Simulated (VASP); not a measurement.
# FeB4 (Pnnm) in VASP: a series of runs

The runs below take FeB4 through single point, with r2SCAN.

Program: VASP 6.6.1. These are calculated values, not measurements. Logs are shortened: lines on timing, memory, paths and dates and some standing lists are left out, and cuts for length are marked.

## (1) The cell of the first run

Symmetry: Pnnm, No. 58, orthorhombic system. Conventional cell: a = 4.508 Å, b = 5.250 Å, c = 3.001 Å, α = 90.00°, β = 90.00°, γ = 90.00°. Fe (site symmetry 2/m) has 12 B at 1.99 to 2.24 Å within 2.6 Å. B (site symmetry m) has 4 B at 1.69 to 1.88 Å and 3 Fe at 1.99 to 2.12 Å within 2.3 Å. Within 2.3 Å of B (site symmetry m) lie 5 B at 1.69 to 1.99 Å and 3 Fe at 2.09 to 2.24 Å.

## (2) Single point, r2SCAN

Input file POSCAR:

```
FeB4
1.0
    4.5082961422      0.0000000000      0.0000000000
    0.0000000000      5.2497852554      0.0000000000
    0.0000000000      0.0000000000      3.0012525037
Fe B
2 8
Direct
    0.0000000000      0.0000000000      0.0000000000
    0.5000000000      0.5000000000      0.5000000000
    0.2476899324      0.3128050621      0.0000000000
    0.7523100676      0.6871949379      0.0000000000
    0.7476899324      0.1871949379      0.5000000000
    0.2523100676      0.8128050621      0.5000000000
    0.3369038927      0.1273051664      0.5000000000
    0.6630961073      0.8726948336      0.5000000000
    0.8369038927      0.3726948336      0.0000000000
    0.1630961073      0.6273051664      0.0000000000
```

Input file INCAR.step1:

```
SYSTEM = FeB4
ALGO = Normal ; EDIFF = 1E-5
ENCUT = 660 ; GGA = PE
GGA_COMPAT = .False. ; ISMEAR = 0
LASPH = .True. ; LCHARG = .False.
LREAL = .False. ; LWAVE = .True.
NBANDS = 31 ; NELM = 120
PREC = Accurate ; SIGMA = 0.1
```

Input file INCAR.step2:

```
SYSTEM = FeB4
ALGO = Normal ; EDIFF = 1E-6
ENCUT = 660 ; GGA_COMPAT = .False.
ISIF = 2 ; ISMEAR = 0
ISTART = 1 ; LASPH = .True.
LCHARG = .False. ; LMIXTAU = .True.
LREAL = .False. ; LWAVE = .False.
METAGGA = R2SCAN ; NBANDS = 31
NELM = 120 ; PREC = Accurate
SIGMA = 0.1
```

Input file KPOINTS:

```
k-points
0
Gamma
  8 8 12
  0 0 0
```

Potentials or basis: VASP PAW PBE potentials, release 64 (Fe, B).

Run with:

```bash
> cat potpaw_PBE.64/Fe/POTCAR potpaw_PBE.64/B/POTCAR > POTCAR
> cp INCAR.step1 INCAR
> mpirun -np 1 vasp_std > vasp.out
> cp INCAR.step2 INCAR
> mpirun -np 1 vasp_std > vasp.out
```

OUTCAR:

```text
SYSTEM = FeB4
   EDIFF = 1E-6
   ENCUT = 660
   ISIF = 2
   ISMEAR = 0
   ISTART = 1
   LASPH = .True.
   LREAL = .False.
   METAGGA = R2SCAN
   NELM = 120
   PREC = Accurate

 ion  position               nearest neighbor table
   1  0.000  0.000  0.000-   3 1.99   4 1.99   9 2.09  10 2.09   5 2.12   6 2.12   5 2.12   6 2.12
                             7 2.24   8 2.24   7 2.24   8 2.24
   2  0.500  0.500  0.500-   5 1.99   6 1.99   7 2.09   8 2.09   3 2.12   4 2.12   3 2.12   4 2.12
                             9 2.24  10 2.24   9 2.24  10 2.24
   3  0.248  0.313  0.000-  10 1.69   7 1.83   7 1.83   9 1.88   1 1.99   2 2.12   2 2.12
   4  0.752  0.687  0.000-   9 1.69   8 1.83   8 1.83  10 1.88   1 1.99   2 2.12   2 2.12
   5  0.748  0.187  0.500-   8 1.69   9 1.83   9 1.83   7 1.88   2 1.99   1 2.12   1 2.12
   6  0.252  0.813  0.500-   7 1.69  10 1.83  10 1.83   8 1.88   2 1.99   1 2.12   1 2.12
   7  0.337  0.127  0.500-   6 1.69   3 1.83   3 1.83   5 1.88   8 1.99   2 2.09   1 2.24   1 2.24

   8  0.663  0.873  0.500-   5 1.69   4 1.83   4 1.83   6 1.88   7 1.99   2 2.09   1 2.24   1 2.24

   9  0.837  0.373  0.000-   4 1.69   5 1.83   5 1.83   3 1.88  10 1.99   1 2.09   2 2.24   2 2.24

  10  0.163  0.627  0.000-   3 1.69   6 1.83   6 1.83   4 1.88   9 1.99   1 2.09   2 2.24   2 2.24

  LATTYP: Found a simple orthorhombic cell.
 ALAT       =     3.0012525037
 B/A-ratio  =     1.5021382362
 C/A-ratio  =     1.7491981261

  Lattice vectors:

 A1 = (   0.0000000000,   0.0000000000,   3.0012525037)
 A2 = (   4.5082961422,   0.0000000000,   0.0000000000)
 A3 = (   0.0000000000,   5.2497852554,   0.0000000000)

Analysis of symmetry for initial positions (statically):
=====================================================================
 Subroutine PRICEL returns:
 Original cell was already a primitive cell.

 Routine SETGRP: Setting up the symmetry group for a
 simple orthorhombic supercell.

 Subroutine GETGRP returns: Found  8 space group operations
 (whereof  4 operations were pure point group operations)
 out of a pool of  8 trial point group operations.

The static configuration has the point symmetry C_2h.
 The point group associated with its full space group is D_2h.

Analysis of symmetry for dynamics (positions and initial velocities):
=====================================================================
 Subroutine PRICEL returns:
 Original cell was already a primitive cell.

 Routine SETGRP: Setting up the symmetry group for a
 simple orthorhombic supercell.

 Subroutine GETGRP returns: Found  8 space group operations
 (whereof  4 operations were pure point group operations)
 out of a pool of  8 trial point group operations.

The dynamic configuration has the point symmetry C_2h.
 The point group associated with its full space group is D_2h.

 Subroutine INISYM returns: Found  8 space group operations
 (whereof  4 operations are pure point group operations),
 and found     1 'primitive' translations

----------------------------------------------------------------------------------------

                                     Primitive cell

  volume of cell :      71.0324

  direct lattice vectors                    reciprocal lattice vectors
     4.508296142  0.000000000  0.000000000     0.221813290  0.000000000  0.000000000
     0.000000000  5.249785255  0.000000000     0.000000000  0.190483982  0.000000000
     0.000000000  0.000000000  3.001252504     0.000000000  0.000000000  0.333194224

  length of vectors
     4.508296142  5.249785255  3.001252504     0.221813290  0.190483982  0.333194224

  position of ions in fractional coordinates (direct lattice)
     0.000000000  0.000000000  0.000000000
     0.500000000  0.500000000  0.500000000
     0.247689932  0.312805062  0.000000000
     0.752310068  0.687194938  0.000000000
     0.747689932  0.187194938  0.500000000
     0.252310068  0.812805062  0.500000000
     0.336903893  0.127305166  0.500000000
     0.663096107  0.872694834  0.500000000
     0.836903893  0.372694834  0.000000000
[... 50 lines left out ...]
   LHFCALC =     F    Hartree Fock is set to
   AEXX    =    0.0000 exact exchange contribution
   IVDW    =     0    specifies the selected vdW correction
   LEPSILON=     F    determine dielectric tensor
   LRPA    =     F    only Hartree local field effects (RPA)
 non-spin polarized calculation
 Gauss-broadening in eV      SIGMA  =   0.10
  energy-cutoff  :      660.00
  volume of cell :       71.03
 maximum number of plane-waves:      2760
 NGX is ok and might be reduce to    40
   NGX = 19   NGY = 21   NGZ = 13

 number of electron      39.9999994 magnetization

 Free energy of the ion-electron system (eV)
  ---------------------------------------------------
  ext. energy  EPLUGINS =         0.00000000
  ---------------------------------------------------
  free energy    TOTEN  =       -88.40416647 eV

  energy without entropy =      -88.38835396  energy(sigma->0) =      -88.39626022

 E-fermi :   8.3432     XC(G=0): -13.7135

 val. band max:        8.3427468282   @ k =   0.3750   0.0000   0.0000
 cond. band min:       8.3434373283   @ k =   0.3750   0.3750   0.3333
 fundamental gap:      0.0006905002
 Fermi energy:         8.3432001162

 k-point     1 :       0.0000    0.0000    0.0000
  band No.  band energies     occupation
      1      -8.4927      2.00000
      2      -4.4633      2.00000
      3      -4.0615      2.00000
      4      -2.3493      2.00000
      5      -1.4124      2.00000
      6      -0.4355      2.00000
[... 23 lines left out ...]
     30      14.9697      0.00000
     31      15.6140      0.00000

 k-point     2 :       0.1250    0.0000    0.0000
  band No.  band energies     occupation
      1      -8.3918      2.00000
      2      -4.5805      2.00000
      3      -3.9883      2.00000
      4      -3.0412      2.00000
      5      -0.8177      2.00000
      6      -0.3813      2.00000
[... 740 lines left out ...]
 k-point    24 :       0.3750    0.5000    0.0000
  band No.  band energies     occupation
      1      -6.4803      2.00000
      2      -6.4803      2.00000
      3      -4.8395      2.00000
      4      -4.8395      2.00000
      5       0.6463      2.00000
      6       0.6463      2.00000
[... 23 lines left out ...]
     30      15.0172      0.00000
     31      16.5967      0.00000

 [... further k-points ...]

------------------------ aborting loop because EDIFF is reached ----------------------------------------

  FORCE on cell =-STRESS in cart. coord.  units (eV):
  Direction    XX          YY          ZZ          XY          YZ          ZX
  --------------------------------------------------------------------------------------
  -------------------------------------------------------------------------------------
  Total        0.2171350      0.3384535      0.2879116      0.0000000      0.0000000      0.0000000
  in kB        4.8976072      7.6340169      6.4940134      0.0000000      0.0000000      0.0000000
  external PRESSURE =       6.3418792 kB  Pullay stress =       0.0000000 kB

 VOLUME and BASIS-vectors are now :
 -----------------------------------------------------------------------------
  energy-cutoff  :      660.00
  volume of cell :       71.03
      direct lattice vectors                 reciprocal lattice vectors
     4.508296142  0.000000000  0.000000000     0.221813290  0.000000000  0.000000000
     0.000000000  5.249785255  0.000000000     0.000000000  0.190483982  0.000000000
     0.000000000  0.000000000  3.001252504     0.000000000  0.000000000  0.333194224

 POSITION                                       TOTAL-FORCE (eV/Angst)
 -----------------------------------------------------------------------------------
      0.00000      0.00000      0.00000         0.000000      0.000000      0.000000
      2.25415      2.62489      1.50063         0.000000      0.000000      0.000000
      1.11666      1.64216      0.00000         0.006834      0.008485     -0.000000
      3.39164      3.60763      0.00000        -0.006834     -0.008485      0.000000
      3.37081      0.98273      1.50063         0.006834     -0.008485      0.000000
      1.13749      4.26705      1.50063        -0.006834      0.008485      0.000000
      1.51886      0.66832      1.50063         0.014960     -0.006418     -0.000000
      2.98943      4.58146      1.50063        -0.014960      0.006418      0.000000
      3.77301      1.95657      0.00000         0.014960      0.006418     -0.000000
      0.73529      3.29322      0.00000        -0.014960     -0.006418      0.000000
 -----------------------------------------------------------------------------------
    total drift:                                0.000000      0.000000     -0.000000

  FREE ENERGIE OF THE ION-ELECTRON SYSTEM (eV)
  ---------------------------------------------------
  free  energy   TOTEN  =       -88.4041664693 eV

  energy  without entropy=      -88.3883539649  energy(sigma->0) =      -88.39626022
```

Wall time 22 min (1 thread of Intel Xeon Platinum 8488C (Sapphire Rapids), shared host); peak memory 0.55 GiB.

Results:

- Free energy: -88.4042 eV
- Pressure: 0.6 GPa
- Largest force: 0.016 eV/Å
- Band gap on the k mesh: zero (bands 20 and 21 overlap by 0.79 eV)

Forces in eV/Å, atoms in the order of the input:
```
Fe   0.000  0.000  0.000
Fe   0.000  0.000  0.000
B    0.007  0.008  0.000
B   -0.007 -0.008  0.000
B    0.007 -0.008  0.000
B   -0.007  0.008  0.000
B    0.015 -0.006  0.000
B   -0.015  0.006  0.000
B    0.015  0.006  0.000
B   -0.015 -0.006  0.000
```

Stress tensor (GPa, compression positive):
```
0.49 0.00 0.00
0.00 0.76 0.00
0.00 0.00 0.65
```

Caveat: the PAW data sets were made with another functional, which shifts forces and pressure a little; the run has no spin polarisation. Spin polarisation is off, so any magnetic state and its effect on volume and gap are missing.

## (3) Single point, r2SCAN (6.89 Å³/atom)

This run uses another cell than the first one, of 6.89 Å³/atom.

Input file POSCAR:

```
FeB4
1.0
    4.4495481200      0.0000000000      0.0000000000
    0.0000000000      5.2187619386      0.0000000000
    0.0000000000      0.0000000000      2.9671865424
Fe B
2 8
Direct
    0.0000000000      0.0000000000      0.0000000000
    0.5000000000      0.5000000000      0.5000000000
    0.2488252710      0.3120834459      0.0000000000
    0.7511747290      0.6879165541      0.0000000000
    0.7488252710      0.1879165541      0.5000000000
    0.2511747290      0.8120834459      0.5000000000
    0.3375564824      0.1262288791      0.5000000000
    0.6624435176      0.8737711209      0.5000000000
    0.8375564824      0.3737711209      0.0000000000
    0.1624435176      0.6262288791      0.0000000000
```

Input file INCAR.step1:

```
PREC     = Accurate       # precision mode
ENCUT    = 660            # plane-wave cutoff, eV
ISMEAR   = 0              # smearing method
SIGMA    = 0.1            # smearing width, eV
LREAL    = False          # projectors in reciprocal space
LASPH    = True           # aspherical terms in the spheres
NELM     = 120            # most SCF steps
NBANDS   = 31             # bands
GGA      = PE             # functional
ALGO     = Normal         # electronic algorithm
EDIFF    = 1E-5           # SCF threshold, eV
LWAVE    = True           # write WAVECAR
LCHARG   = False          # write CHGCAR
GGA_COMPAT= False
```

Input file INCAR.step2:

```
PREC     = Accurate       # precision mode
ENCUT    = 660            # plane-wave cutoff, eV
EDIFF    = 1E-6           # SCF threshold, eV
ISMEAR   = 0              # smearing method
SIGMA    = 0.1            # smearing width, eV
LREAL    = False          # projectors in reciprocal space
LASPH    = True           # aspherical terms in the spheres
NELM     = 120            # most SCF steps
ALGO     = Normal         # electronic algorithm
ISIF     = 2              # what is computed and relaxed
LWAVE    = False          # write WAVECAR
LCHARG   = False          # write CHGCAR
METAGGA  = R2SCAN         # meta-GGA
LMIXTAU  = True         
NBANDS   = 31             # bands
ISTART   = 1            
GGA_COMPAT= False
```

Input file KPOINTS:

```
Automatic mesh
0
Gamma
  8 8 12
```

Potentials or basis: VASP PAW PBE potentials, release 64 (Fe, B).

Run with:

```bash
> cat potpaw_PBE.64/Fe/POTCAR potpaw_PBE.64/B/POTCAR > POTCAR
> cp INCAR.step1 INCAR
> mpirun -np 1 vasp_std > vasp.out
> cp INCAR.step2 INCAR
> mpirun -np 1 vasp_std > vasp.out
```

Run time: 43 min. Hardware: 1 thread of Oxide Virtual Turin-like, shared host; peak memory 0.51 GiB.

The run converged. Its results:

- Free energy: -88.3363 eV
- Pressure: 9.7 GPa
- Largest force: 0.018 eV/Å
- Band gap on the k mesh: zero (bands 20 and 21 overlap by 0.80 eV)

Forces in eV/Å, atoms in the order of the input:
```
Fe   0.000  0.000  0.000
Fe   0.000  0.000  0.000
B    0.007  0.007  0.000
B   -0.007 -0.007  0.000
B    0.007 -0.007  0.000
B   -0.007  0.007  0.000
B    0.017 -0.006  0.000
B   -0.017  0.006  0.000
B    0.017  0.006  0.000
B   -0.017 -0.006  0.000
```

Stress tensor (GPa, compression positive):
```
9.55 0.00 0.00
0.00 9.88 0.00
0.00 0.00 9.74
```

Levels at points of the mesh, in eV from the Fermi level:
```
           k point  band 17  band 18  band 19  band 20  band 21  band 22  band 23  band 24
(0.00, 0.00, 0.00)    -2.48    -2.21    -1.51     0.10     1.04     1.37     2.38     3.05
(0.50, 0.00, 0.00)    -2.16    -2.16    -0.16    -0.16     0.36     0.36     1.99     1.99
(0.00, 0.50, 0.00)    -2.18    -2.18    -0.73    -0.73     0.31     0.31     2.42     2.42
(0.50, 0.50, 0.00)    -2.27    -2.27    -1.82    -1.82     0.43     0.43     1.81     1.81
(0.00, 0.00, 0.50)    -2.49    -2.49    -1.10    -1.10     0.30     0.30     0.70     0.70
(0.50, 0.00, 0.50)    -2.27    -2.27    -1.06    -1.06     0.85     0.85     0.99     0.99
(0.00, 0.50, 0.50)    -3.38    -3.38    -1.09    -1.09     0.39     0.39     1.50     1.50
(0.50, 0.50, 0.50)    -2.70    -2.70    -1.13    -1.13    -0.39    -0.39     3.02     3.02
```

Caveat: the cell stands under pressure; the PAW data sets were made with another functional, which shifts forces and pressure a little; the run has no spin polarisation.

## (4) Single point, r2SCAN (6.46 Å³/atom)

This run uses another cell than the first one, of 6.46 Å³/atom.

Input file POSCAR:

```
FeB4
1.0
    4.3293730597      0.0000000000      0.0000000000
    0.0000000000      5.1536802245      0.0000000000
    0.0000000000      0.0000000000      2.8970462231
Fe B
2 8
Direct
    0.0000000000      0.0000000000      0.0000000000
    0.5000000000      0.5000000000      0.5000000000
    0.2508479421      0.3106718351      0.0000000000
    0.7491520579      0.6893281649      0.0000000000
    0.7508479421      0.1893281649      0.5000000000
    0.2491520579      0.8106718351      0.5000000000
    0.3386484144      0.1241706535      0.5000000000
    0.6613515856      0.8758293465      0.5000000000
    0.8386484144      0.3758293465      0.0000000000
    0.1613515856      0.6241706535      0.0000000000
```

Input file INCAR.step1:

```
SYSTEM = FeB4
ALGO = Normal
EDIFF = 1E-5
ENCUT = 660
GGA = PE
GGA_COMPAT = .FALSE.
ISMEAR = 0
LASPH = .TRUE.
LCHARG = .FALSE.
LREAL = .FALSE.
LWAVE = .TRUE.
NBANDS = 31
NELM = 120
PREC = Accurate
SIGMA = 0.1
```

Input file INCAR.step2:

```
SYSTEM = FeB4
ALGO = Normal
EDIFF = 1E-6
ENCUT = 660
GGA_COMPAT = .FALSE.
ISIF = 2
ISMEAR = 0
ISTART = 1
LASPH = .TRUE.
LCHARG = .FALSE.
LMIXTAU = .TRUE.
LREAL = .FALSE.
LWAVE = .FALSE.
METAGGA = R2SCAN
NBANDS = 31
NELM = 120
PREC = Accurate
SIGMA = 0.1
```

Input file KPOINTS:

```
k-points
0
G
  8 8 12
  0 0 0
```

Run with:

```bash
> cat potpaw_PBE.64/Fe/POTCAR potpaw_PBE.64/B/POTCAR > POTCAR
> cp INCAR.step1 INCAR
> mpirun -np 1 vasp_std > vasp.out
> cp INCAR.step2 INCAR
> mpirun -np 1 vasp_std > vasp.out
```

It took 27 min on 1 thread of Oxide Virtual Turin-like, shared host; peak memory 0.46 GiB.

The run converged. Its results:

```yaml
Free_energy: -87.7878 eV
Pressure: 32.6 GPa
Largest_force: 0.023 eV/Å
Band_gap_on_the_k_mesh: zero (bands 20 and 21 overlap by 0.81 eV)
```

Forces on the atoms (eV/Å):
```
Fe   0.000  0.000  0.000
Fe   0.000  0.000  0.000
B    0.008  0.010  0.000
B   -0.008 -0.010  0.000
B    0.008 -0.010  0.000
B   -0.008  0.010  0.000
B    0.022 -0.008  0.000
B   -0.022  0.008  0.000
B    0.022  0.008  0.000
B   -0.022 -0.008  0.000
```

Stress tensor (GPa, compression positive):
```
32.36  0.00  0.00
 0.00 32.83  0.00
 0.00  0.00 32.56
```

Levels at points of the mesh, in eV from the Fermi level:
```tsv
k point	band 16	band 17	band 18	band 19	band 20	band 21	band 22	band 23	band 24	band 25
(0.00, 0.00, 0.00)	-2.68	-2.58	-2.35	-1.53	-0.01	1.05	1.60	2.56	3.37	3.51
(0.50, 0.00, 0.00)	-3.91	-2.25	-2.25	-0.11	-0.11	0.42	0.42	2.13	2.13	4.18
(0.00, 0.50, 0.00)	-3.80	-2.22	-2.22	-0.75	-0.75	0.35	0.35	2.63	2.63	3.83
(0.50, 0.50, 0.00)	-2.96	-2.44	-2.44	-1.84	-1.84	0.49	0.49	1.97	1.97	4.36
(0.00, 0.00, 0.50)	-4.25	-2.69	-2.69	-1.11	-1.11	0.32	0.32	0.86	0.86	2.93
(0.50, 0.00, 0.50)	-3.73	-2.42	-2.42	-1.06	-1.06	0.95	0.95	1.10	1.10	4.00
(0.00, 0.50, 0.50)	-5.34	-3.66	-3.66	-1.09	-1.09	0.43	0.43	1.77	1.77	3.98
(0.50, 0.50, 0.50)	-4.16	-2.93	-2.93	-1.13	-1.13	-0.42	-0.42	3.39	3.39	3.61
```

Caveat: the cell stands under pressure; the PAW data sets were made with another functional, which shifts forces and pressure a little; the run has no spin polarisation. Spin polarisation is off, so any magnetic state and its effect on volume and gap are missing.

## (5) The runs side by side

| cell | gap on the mesh (eV) | pressure (GPa) | largest force (eV/Å) |
| --- | --- | --- | --- |
| a = 4.508, b = 5.250, c = 3.001 Å, 10 atoms, atomic positions A | none | 0.6 | 0.02 |
| a = 4.450, b = 5.219, c = 2.967 Å, 10 atoms, atomic positions B | none | 9.7 | 0.02 |
| a = 4.329, b = 5.154, c = 2.897 Å, 10 atoms, atomic positions C | none | 32.6 | 0.02 |

Alike in all rows: task single point; level r2SCAN; potentials or basis VASP PAW PBE potentials, release 64 (Fe, B); no spin polarisation; k mesh 8 × 8 × 12; cutoff (eV) 660; smearing gaussian 0.1 eV.

Caveats: the PAW data sets were made with another functional, which shifts forces and pressure a little; the run has no spin polarisation; the cell stands under pressure (at least some runs).

Absolute energies hang on the potentials; compare differences alone.
